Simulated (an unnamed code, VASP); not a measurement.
**Cross-check of Na25S11 between VASP and the unnamed code**

One calculation is typed for both programs; each brings its own data sets and cutoff. How far apart do they land? The structure shown is the end of the VASP relaxation below.

Main program and level: unnamed code; plane waves, with VASP 6.6.1 beside it; single point at PBE.

**1. The structure**

The cell holds 36 atoms: 25 Na and 11 S. Cell: a = 9.259 Å, b = 9.259 Å, c = 13.888 Å, α = 60.0°, β = 60.0°, γ = 60.0°. It derives from Na2S. Nearest the centre at fractional (0.000, 0.000, 0.000): Na1 at 0.03 Å, Na13 at 3.30 Å, Na20 at 3.30 Å, Na17 at 3.31 Å, Na10 at 3.31 Å, Na14 at 3.32 Å, Na7 at 3.32 Å, Na16 at 3.35 Å. The cell carries charge +2.

**2. VASP: relaxation, PBE**

This run makes the geometry at which the two programs are then compared.

Lines of VASP's logs that name or quote its potential files are left out.

INCAR

```
SYSTEM = Na25S11
PREC = Normal
ENCUT = 300
EDIFF = 1E-05
NELM = 120
ISMEAR = 0
SIGMA = 0.05
LREAL = Auto
ALGO = Fast
GGA = PE
NELECT = 89
ISPIN = 2
MAGMOM = 0.6 0 0 0 0 0 0 0 0 0.6 0 0 0.6 0 0 0 0.6 0 0 0 0 0 0 0 0 0 0 0 0 0 0 0 0 0 0 0
LORBIT = 11
LWAVE = True
LCHARG = .FALSE.
NCORE = 8
IBRION = 2
NSW = 50
ISIF = 2
EDIFFG = -0.03
POTIM = 0.4
MAXMIX = 40
ISYM = 0
```

POSCAR

```
Na25S11
1.0
    0.0000000000      6.5470000000      6.5470000000
    6.5470000000      0.0000000000      6.5470000000
    9.8205000000      9.8205000000      0.0000000000
Na S
25 11
Direct
    0.0018477300      0.9996664200      0.0012780900
    0.3750000000      0.3750000000      0.2500000000
    0.3750000000      0.3750000000      0.5833333300
    0.3750000000      0.3750000000      0.9166666700
    0.3750000000      0.8750000000      0.2500000000
    0.3750000000      0.8750000000      0.5833333300
    0.3774021100      0.8703001600      0.9173003300
    0.8750000000      0.3750000000      0.2500000000
    0.8750000000      0.3750000000      0.5833333300
    0.8732507300      0.3722486400      0.9186661800
    0.8769250200      0.8709362100      0.2493263500
    0.8750000000      0.8750000000      0.5833333300
    0.8765413100      0.8720953400      0.9193802200
    0.1291618400      0.1219995100      0.0828567500
    0.1250000000      0.1250000000      0.4166666700
    0.1260069600      0.1275457600      0.7479667600
    0.1180816100      0.6264418500      0.0829636200
    0.1250000000      0.6250000000      0.4166666700
    0.1250000000      0.6250000000      0.7500000000
    0.6233628000      0.1262026800      0.0852083200
    0.6250000000      0.1250000000      0.4166666700
    0.6250000000      0.1250000000      0.7500000000
    0.6250000000      0.6250000000      0.0833333300
    0.6250000000      0.6250000000      0.4166666700
    0.6250000000      0.6250000000      0.7500000000
    0.0000000000      0.0000000000      0.3333333300
    0.0000000000      0.0000000000      0.6666666700
    0.0000000000      0.5000000000      0.0000000000
    0.0000000000      0.5000000000      0.3333333300
    0.0000000000      0.5000000000      0.6666666700
    0.5000000000      0.0000000000      0.0000000000
    0.5000000000      0.0000000000      0.3333333300
    0.5000000000      0.0000000000      0.6666666700
    0.5000000000      0.5000000000      0.0000000000
    0.5000000000      0.5000000000      0.3333333300
    0.5000000000      0.5000000000      0.6666666700
```

KPOINTS

```
Automatic mesh
0
Gamma
2 2 1
0 0 0
```

PAW data sets: Na and S (PBE family, release 64).

The run is started by

```sh
$ mpirun -np 8 vasp_std
```

Numbers of over 12 decimals in the logs are rounded to 6 here.

The program printed:

```text
[banner, memory and clock lines left out]
running    8 mpi-ranks, on    1 nodes
[...]
|                                                                             |
|           W    W    AA    RRRRR   N    N  II  N    N   GGGG   !!!           |
|           W    W   A  A   R    R  NN   N  II  NN   N  G    G  !!!           |
|           W    W  A    A  R    R  N N  N  II  N N  N  G       !!!           |
|           W WW W  AAAAAA  RRRRR   N  N N  II  N  N N  G  GGG   !            |
|           WW  WW  A    A  R   R   N   NN  II  N   NN  G    G                |
|           W    W  A    A  R    R  N    N  II  N    N   GGGG   !!!           |
|                                                                             |
|     For optimal performance we recommend to set                             |
|       NCORE = 2 up to number-of-cores-per-socket                            |
|     NCORE specifies how many cores store one orbital (NPAR=cpu/NCORE).      |
|     This setting can greatly improve the performance of VASP for DFT.       |
[...]
RMM:  11    -0.116851135555E+03    0.16580E-04   -0.37295E-05   875   0.150E-02    0.675E-02
RMM:  12    -0.116851138663E+03   -0.31082E-05   -0.39563E-05   841   0.142E-02
   6 F= -.11685114E+03 E0= -.11684705E+03  d E =-.198906E+00  mag=     0.4996
[... from here on, the cycles between the ionic steps are left out ...]
   7 F= -.11695381E+03 E0= -.11694964E+03  d E =-.301576E+00  mag=     0.5005
   8 F= -.11700017E+03 E0= -.11699603E+03  d E =-.347939E+00  mag=     0.5010
   9 F= -.11703394E+03 E0= -.11702975E+03  d E =-.337689E-01  mag=     0.4992
  10 F= -.11704917E+03 E0= -.11704489E+03  d E =-.489967E-01  mag=     0.5004
  11 F= -.11704981E+03 E0= -.11704555E+03  d E =-.496391E-01  mag=     0.5001
  12 F= -.11706493E+03 E0= -.11706066E+03  d E =-.151210E-01  mag=     0.5016
  13 F= -.11706644E+03 E0= -.11706217E+03  d E =-.166273E-01  mag=     0.5004
  14 F= -.11706645E+03 E0= -.11706218E+03  d E =-.166414E-01  mag=     0.4999
  15 F= -.11706811E+03 E0= -.11706384E+03  d E =-.165919E-02  mag=     0.4995
 trial-energy change:   -0.001659  1 .order   -0.001655   -0.002514   -0.000797
 step:   6.2826(harm=  6.2826)  dis= 0.00670  next Energy=  -117.068292 (dE=-0.184E-02)
 reached required accuracy - stopping structural energy minimisation
 writing wavefunctions
```

OUTCAR, selected parts (step 2):

```text
  Total       -4.3946443     -4.3999773     -4.7085007      0.2114463     -0.0402734     -0.0334435
  in kB       -8.3634610     -8.3736103     -8.9607621      0.4024041     -0.0766445     -0.0636464
  external PRESSURE =      -8.5659445 kB  Pullay stress =       0.0000000 kB

 POSITION                                       TOTAL-FORCE (eV/Angst)
 -----------------------------------------------------------------------------------
      9.82556      9.83760      0.02551         0.000034      0.001501      0.000653
      5.00548      5.00435      4.89996         0.004308      0.007788     -0.009941
      8.20292      8.20516      4.95335         0.004948      0.004196     -0.003159
     11.34971     11.35337      5.01082         0.007199      0.007065     -0.000811
      8.19548      5.01253      8.08058         0.006386     -0.000316     -0.013253
     11.39446      8.18120      8.17913        -0.005386     -0.003652      0.003299
     14.44365     11.71701      8.46899        -0.000741      0.010599     -0.010824
      5.00565      8.19768      8.07628         0.005780      0.006002     -0.008368
      8.17869     11.39480      8.17924        -0.000922     -0.002999      0.003231
     11.71142     14.44499      8.46279         0.010470      0.002889     -0.008665
      8.47678      8.47900     11.16037        -0.000975     -0.000440      0.003993
     11.45259     11.45343     11.46757        -0.000504      0.000680     -0.005930
     14.45234     14.45909     11.20981         0.007137      0.004548     -0.003739
      1.92237      1.92864      1.89121        -0.005794     -0.005033      0.005010
[...]
-----------------------------------------------------------------------------------
    total drift:                                0.009897     -0.001287      0.020999

  FREE ENERGIE OF THE ION-ELECTRON SYSTEM (eV)
  ---------------------------------------------------
  free  energy   TOTEN  =      -117.0681114326 eV

  energy  without entropy=     -117.0595663619  energy(sigma->0) =     -117.06383890

 reached required accuracy - stopping structural energy minimisation

 magnetization (x)
# of ion       s       p       d       tot
------------------------------------------
    1        0.059   0.001   0.000   0.060
    2       -0.000  -0.000   0.000  -0.000
    3       -0.000  -0.000   0.000  -0.000
    4       -0.000  -0.000   0.000  -0.000
    5       -0.000  -0.000   0.000  -0.000
    6        0.000   0.000   0.000   0.000
    7        0.000   0.001   0.000   0.001
    8       -0.000  -0.000   0.000  -0.000
    9        0.000   0.000   0.000   0.000
   10        0.000   0.001   0.000   0.001
   11        0.000   0.001   0.000   0.001
   12        0.000   0.000   0.000   0.000
   13        0.000   0.001   0.000   0.002
[...]
--------------------------------------------------
tot          0.064   0.067   0.000   0.131

[... 3 further parts left out ...]
[key lines of the parts left out:]
E-fermi :   1.6311
```

The cell is charged against a uniform background. The data set Na keeps the semicore shell frozen, which is cheaper and a little less accurate.

[end of part 1 of 2]

[Lines on the potential files, build, host, timing and source positions are cut from VASP's logs without a mark.]

[Logs are printed without paths, hosts, clocks, repeated set-up lines and the standing remarks that a program may print on its own settings, such as how far it seeks lower states.]

[Hosts, paths, dates, database ids (printed as entryN), source tags and the programs' standing remarks are cut or masked in the printed files.]
